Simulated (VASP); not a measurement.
# MgInCu4 (F-43m) in VASP: further runs

The runs below take MgInCu4 through single point, with r2SCAN.

Program: VASP 6.6.1. These are calculated values, not measurements. Logs are shortened: lines on timing, memory, paths and dates and some standing lists are left out, and cuts for length are marked.

## 1. The cell of the first run

Symmetry: F-43m, No. 216, cubic system. The conventional cell has a = 7.080 Å, b = 7.080 Å, c = 7.080 Å, α = 90.00°, β = 90.00°, γ = 90.00°. Within 3.9 Å of Mg (site symmetry -43m) lie 12 Cu at 2.93 Å and 4 In at 3.07 Å. Within 3.9 Å of In (site symmetry -43m) lie 12 Cu at 2.94 Å and 4 Mg at 3.07 Å. Cu (site symmetry 3m) has 6 Cu at 2.50 to 2.51 Å and 3 Mg at 2.93 Å and 3 In at 2.94 Å within 3.3 Å.

## 2. Single point, r2SCAN

POSCAR

```
MgInCu4
1.0
    0.0000000000      3.5397944900      3.5397944900
    3.5397944900      0.0000000000      3.5397944900
    3.5397944900      3.5397944900      0.0000000000
Mg In Cu
1 1 4
Direct
    0.0000000000      0.0000000000      0.0000000000
    0.2500000000      0.2500000000      0.2500000000
    0.6252178000      0.6252178000      0.6252178000
    0.1243466000      0.6252178000      0.6252178000
    0.6252178000      0.6252178000      0.1243466000
    0.6252178000      0.1243466000      0.6252178000
```

INCAR.step1

```
  PREC = Accurate
  ENCUT = 520
  ISMEAR = -1
  SIGMA = 0.1
  LREAL = F
  LASPH = T
  NELM = 60
  NBANDS = 38
  GGA = PE
  ALGO = Normal
  EDIFF = 1E-4
  LWAVE = T
  LCHARG = F
```

INCAR.step2

```
  PREC = Accurate
  ENCUT = 520
  EDIFF = 1E-6
  ISMEAR = -1
  SIGMA = 0.1
  LREAL = F
  LASPH = T
  NELM = 60
  ALGO = Normal
  ISIF = 2
  LWAVE = F
  LCHARG = T
  METAGGA = R2SCAN
  LMIXTAU = T
  LELF = T
  LVHAR = T
  NBANDS = 38
  ISTART = 1
```

KPOINTS

```
Automatic mesh
0
Gamma
  8 8 8
```

Potentials or basis: VASP PAW PBE potentials, release 64 (Mg, In_d, Cu).

The run is started by

```bash
$ cat potpaw_PBE.64/Mg/POTCAR potpaw_PBE.64/In_d/POTCAR potpaw_PBE.64/Cu/POTCAR > POTCAR
$ cp INCAR.step1 INCAR
$ mpirun -np 1 vasp_std > vasp.out
$ cp INCAR.step2 INCAR
$ mpirun -np 1 vasp_std > vasp.out
```

OUTCAR:

```text
PREC = Accurate
   ENCUT = 520
   EDIFF = 1E-6
   ISMEAR = -1
   LREAL = F
   LASPH = T
   NELM = 60
   ISIF = 2
   METAGGA = R2SCAN
   ISTART = 1

 ion  position               nearest neighbor table
   1  0.000  0.000  0.000-   4 2.93   5 2.93   6 2.93   3 2.93   3 2.93   3 2.93   6 2.93   4 2.93
                             6 2.93   5 2.93   4 2.93   5 2.93   2 3.07   2 3.07   2 3.07   2 3.07
   2  0.250  0.250  0.250-   4 2.94   6 2.94   4 2.94   5 2.94   5 2.94   6 2.94   3 2.94   3 2.94
                             3 2.94   4 2.94   5 2.94   6 2.94   1 3.07   1 3.07   1 3.07   1 3.07
   3  0.625  0.625  0.625-   4 2.50   5 2.50   6 2.50   5 2.51   6 2.51   4 2.51   1 2.93   1 2.93
                             1 2.93   2 2.94   2 2.94   2 2.94
   4  0.124  0.625  0.625-   3 2.50   5 2.50   6 2.50   3 2.51   5 2.51   6 2.51   1 2.93   1 2.93
                             1 2.93   2 2.94   2 2.94   2 2.94
   5  0.625  0.625  0.124-   3 2.50   4 2.50   6 2.50   3 2.51   6 2.51   4 2.51   1 2.93   1 2.93
                             1 2.93   2 2.94   2 2.94   2 2.94
   6  0.625  0.124  0.625-   3 2.50   4 2.50   5 2.50   5 2.51   3 2.51   4 2.51   1 2.93   1 2.93
                             1 2.93   2 2.94   2 2.94   2 2.94

  LATTYP: Found a face centered cubic cell.
 ALAT       =     7.0795889800

  Lattice vectors:

 A1 = (   0.0000000000,   3.5397944900,   3.5397944900)
 A2 = (   3.5397944900,   0.0000000000,   3.5397944900)
 A3 = (   3.5397944900,   3.5397944900,   0.0000000000)

Analysis of symmetry for initial positions (statically):
=====================================================================
 Subroutine PRICEL returns:
 Original cell was already a primitive cell.

 Routine SETGRP: Setting up the symmetry group for a
 face centered cubic supercell.

 Subroutine GETGRP returns: Found 24 space group operations
 (whereof 24 operations were pure point group operations)
 out of a pool of 48 trial point group operations.

The static configuration has the point symmetry T_d .

Analysis of symmetry for dynamics (positions and initial velocities):
=====================================================================
 Subroutine PRICEL returns:
 Original cell was already a primitive cell.

 Routine SETGRP: Setting up the symmetry group for a
 face centered cubic supercell.

 Subroutine GETGRP returns: Found 24 space group operations
 (whereof 24 operations were pure point group operations)
 out of a pool of 48 trial point group operations.

The dynamic configuration has the point symmetry T_d .

 Subroutine INISYM returns: Found 24 space group operations
[... 109 lines left out ...]
   IBRION =     -1    ionic relax: 0-MD 1-quasi-New 2-CG
   NFREE  =      0    steps in history (QN), initial steepest desc. (CG)
   ISIF   =      2    stress and relaxation
   ISYM   =      2    0-nonsym 1-usesym 2-fastsym
   POTIM  = 0.5000    time-step for ionic-motion
   TEBEG  =    0.0;   TEEND  =   0.0 temperature during run
   PSTRESS=    0.0 pullay stress
   NELECT =      59.0000    total number of electrons
   NUPDOWN=      -1.0000    fix difference up-down
   EMIN   =  10.00;   EMAX   =-10.00  energy-range for DOS
   EFERMI =   0.00;   METHOD = LEGACY
   ISMEAR =    -1;   SIGMA  =   0.10  broadening in eV -4-tet -1-fermi 0-gaus
   EFERMI_NEDOS =   21; number of points for ismear=-14 and -15
   IALGO  =     38    algorithm
   IMIX   =      4    mixing-type and parameters
     AMIX     =   0.40;   BMIX     =  1.00
     AMIX_MAG =   1.60;   BMIX_MAG =  1.00
  volume/ion in A,a.u.               =      14.78        99.77
  Fermi-wavevector in a.u.,A,eV,Ry     =   1.429017  2.700451 27.784323  2.042090
  Thomas-Fermi vector in A             =   2.549016
   LORBIT       =      0    0 simple, 1 ext, 2 COOP (PROOUT), +10 PAW based schemes
   METAGGA = R2SCAN    functional components
   LHFCALC =     F    Hartree Fock is set to
   AEXX    =    0.0000 exact exchange contribution
   IVDW    =     0    specifies the selected vdW correction
   LEPSILON=     F    determine dielectric tensor
   LRPA    =     F    only Hartree local field effects (RPA)
 non-spin polarized calculation
  energy-cutoff  :      520.00
  volume of cell :       88.71
 maximum number of plane-waves:      2421
 NGX is ok and might be reduce to    40
   NGX = 19   NGY = 19   NGZ = 19

 number of electron      59.0000039 magnetization

 Free energy of the ion-electron system (eV)
  ---------------------------------------------------
  ext. energy  EPLUGINS =         0.00000000
  ---------------------------------------------------
  free energy    TOTEN  =       -70.77816251 eV

  energy without entropy =      -70.71429445  energy(sigma->0) =      -70.74622848

 E-fermi :   6.9250     XC(G=0): -12.4791

 val. band max:        6.9215760107   @ k =  -0.2500   0.1250   0.0000
 cond. band min:       6.9283667621   @ k =  -0.3750   0.5000   0.1250
 fundamental gap:      0.0067907514
 Fermi energy:         6.9249927865

 k-point     1 :       0.0000    0.0000    0.0000
  band No.  band energies     occupation
      1      -8.0239      2.00000
      2      -8.0239      2.00000
      3      -8.0239      2.00000
      4      -8.0079      2.00000
      5      -8.0079      2.00000
      6      -2.8385      2.00000
[... 973 lines left out ...]
     37      14.6731      0.00000
     38      16.8197      0.00000

 [... further k-points ...]

------------------------ aborting loop because EDIFF is reached ----------------------------------------

  FORCE on cell =-STRESS in cart. coord.  units (eV):
  Direction    XX          YY          ZZ          XY          YZ          ZX
  --------------------------------------------------------------------------------------
  -------------------------------------------------------------------------------------
  Total       -2.1574882     -2.1574882     -2.1574882      0.0000000     -0.0000000      0.0000000
  in kB      -38.9668122    -38.9668122    -38.9668122      0.0000000     -0.0000000      0.0000000
  external PRESSURE =     -38.9668122 kB  Pullay stress =       0.0000000 kB

 VOLUME and BASIS-vectors are now :
 -----------------------------------------------------------------------------
  energy-cutoff  :      520.00
  volume of cell :       88.71
      direct lattice vectors                 reciprocal lattice vectors
     0.000000000  3.539794490  3.539794490    -0.141251138  0.141251138  0.141251138
     3.539794490  0.000000000  3.539794490     0.141251138 -0.141251138  0.141251138
     3.539794490  3.539794490  0.000000000     0.141251138  0.141251138 -0.141251138

 POSITION                                       TOTAL-FORCE (eV/Angst)
 -----------------------------------------------------------------------------------
      0.00000      0.00000      0.00000         0.000000      0.000000      0.000000
      1.76990      1.76990      1.76990         0.000000      0.000000      0.000000
      4.42629      4.42629      4.42629         0.011901      0.011901      0.011901
      4.42629      2.65330      2.65330         0.011901     -0.011901     -0.011901
      2.65330      2.65330      4.42629        -0.011901     -0.011901      0.011901
      2.65330      4.42629      2.65330        -0.011901      0.011901     -0.011901
 -----------------------------------------------------------------------------------
    total drift:                               -0.000018     -0.000018     -0.000018

  FREE ENERGIE OF THE ION-ELECTRON SYSTEM (eV)
  ---------------------------------------------------
  free  energy   TOTEN  =       -70.7781625142 eV

  energy  without entropy=      -70.7142944496  energy(sigma->0) =      -70.74622848
```

Run time: 6.6 min. Hardware: 1 thread of Oxide Virtual Turin-like, shared host; peak memory 0.27 GiB.

Results:

| Quantity | Value |
| --- | --- |
| Free energy | -70.7782 eV |
| Pressure | -3.9 GPa |
| Largest force | 0.021 eV/Å |
| Band gap on the k mesh | zero (an odd number of electrons rules out a gap without spin polarisation) |

Forces in eV/Å, atoms in the order of the input:
```
Mg   0.000  0.000  0.000
In   0.000  0.000  0.000
Cu   0.012  0.012  0.012
Cu   0.012 -0.012 -0.012
Cu  -0.012 -0.012  0.012
Cu  -0.012  0.012 -0.012
```

Levels at points of the mesh, in eV from the Fermi level:
| k point | band 26 | band 27 | band 28 | band 29 | band 30 | band 31 | band 32 | band 33 | band 34 | band 35 |
| --- | --- | --- | --- | --- | --- | --- | --- | --- | --- | --- |
| (0.00, 0.00, 0.00) | -1.59 | -0.50 | -0.27 | -0.27 | -0.27 | 2.07 | 2.66 | 2.66 | 2.66 | 3.39 |
| (0.50, 0.00, 0.00) | -2.28 | -1.59 | -0.39 | -0.25 | -0.25 | 1.66 | 1.66 | 1.81 | 6.17 | 6.17 |
| (0.50, 0.50, 0.00) | -2.31 | -2.30 | -1.58 | -0.80 | -0.79 | -0.55 | 6.82 | 7.21 | 7.21 | 7.22 |

Caveat: the cell stands under tension; the PAW data sets were made with another functional, which shifts forces and pressure a little; spin-orbit coupling is left out, which moves the levels of the heavy elements.

## 3. Single point, r2SCAN

This run uses another cell than the first one, of 15.07 Å³/atom.

Edit POSCAR of step 2 so:

```diff
@@ -2,5 +2,5 @@
 1.0
-    0.0000000000      3.5397944900      3.5397944900
-    3.5397944900      0.0000000000      3.5397944900
-    3.5397944900      3.5397944900      0.0000000000
+    0.0000000000      3.5623415600      3.5623415600
+    3.5623415600      0.0000000000      3.5623415600
+    3.5623415600      3.5623415600      0.0000000000
 Mg In Cu
```

INCAR.step1

```
SYSTEM = MgInCu4
ALGO = Normal ; EDIFF = 1E-4
ENCUT = 520 ; GGA = PE
ISMEAR = -1 ; LASPH = .TRUE.
LCHARG = .FALSE. ; LREAL = .FALSE.
LWAVE = .TRUE. ; NBANDS = 38
NELM = 60 ; PREC = Accurate
SIGMA = 0.1
```

INCAR.step2

```
SYSTEM = MgInCu4
ALGO = Normal ; EDIFF = 1E-7
ENCUT = 520 ; ISIF = 2
ISMEAR = -1 ; ISTART = 1
LASPH = .TRUE. ; LCHARG = .FALSE.
LMIXTAU = .TRUE. ; LREAL = .FALSE.
LWAVE = .FALSE. ; METAGGA = R2SCAN
NBANDS = 38 ; NELM = 60
PREC = Accurate ; SIGMA = 0.1
```

KPOINTS

```
k-points
0
G
  8 8 8
  0 0 0
```

Potentials or basis: VASP PAW PBE potentials, release 64 (Mg, In_d, Cu).

The run is started by

```bash
$ cat potpaw_PBE.64/Mg/POTCAR potpaw_PBE.64/In_d/POTCAR potpaw_PBE.64/Cu/POTCAR > POTCAR
$ cp INCAR.step1 INCAR
$ mpirun -np 1 vasp_std > vasp.out
$ cp INCAR.step2 INCAR
$ mpirun -np 1 vasp_std > vasp.out
```

Wall time 7.4 min (1 thread of Oxide Virtual Turin-like, shared host); peak memory 0.28 GiB.

Results (log left out):

```
Free energy            : -70.7281 eV
Pressure               : -5.6 GPa
Largest force          : 0.022 eV/Å
Band gap on the k mesh : zero (an odd number of electrons rules out a gap without spin polarisation)
```

Forces in eV/Å, atoms in the order of the input:
```
Mg   0.000  0.000  0.000
In   0.000  0.000  0.000
Cu   0.013  0.013  0.013
Cu   0.013 -0.013 -0.013
Cu  -0.013 -0.013  0.013
Cu  -0.013  0.013 -0.013
```

Levels at points of the mesh, in eV from the Fermi level:
```csv
k point,band 26,band 27,band 28,band 29,band 30,band 31,band 32,band 33,band 34,band 35
"(0.00, 0.00, 0.00)",-1.58,-0.50,-0.25,-0.25,-0.25,1.97,2.61,2.61,2.61,3.38
"(0.50, 0.00, 0.00)",-2.25,-1.58,-0.40,-0.24,-0.24,1.62,1.62,1.73,6.11,6.11
"(0.50, 0.50, 0.00)",-2.28,-2.27,-1.58,-0.80,-0.80,-0.56,6.77,7.09,7.11,7.11
```

Caveat: the cell stands under tension; the PAW data sets were made with another functional, which shifts forces and pressure a little; spin-orbit coupling is left out, which moves the levels of the heavy elements.
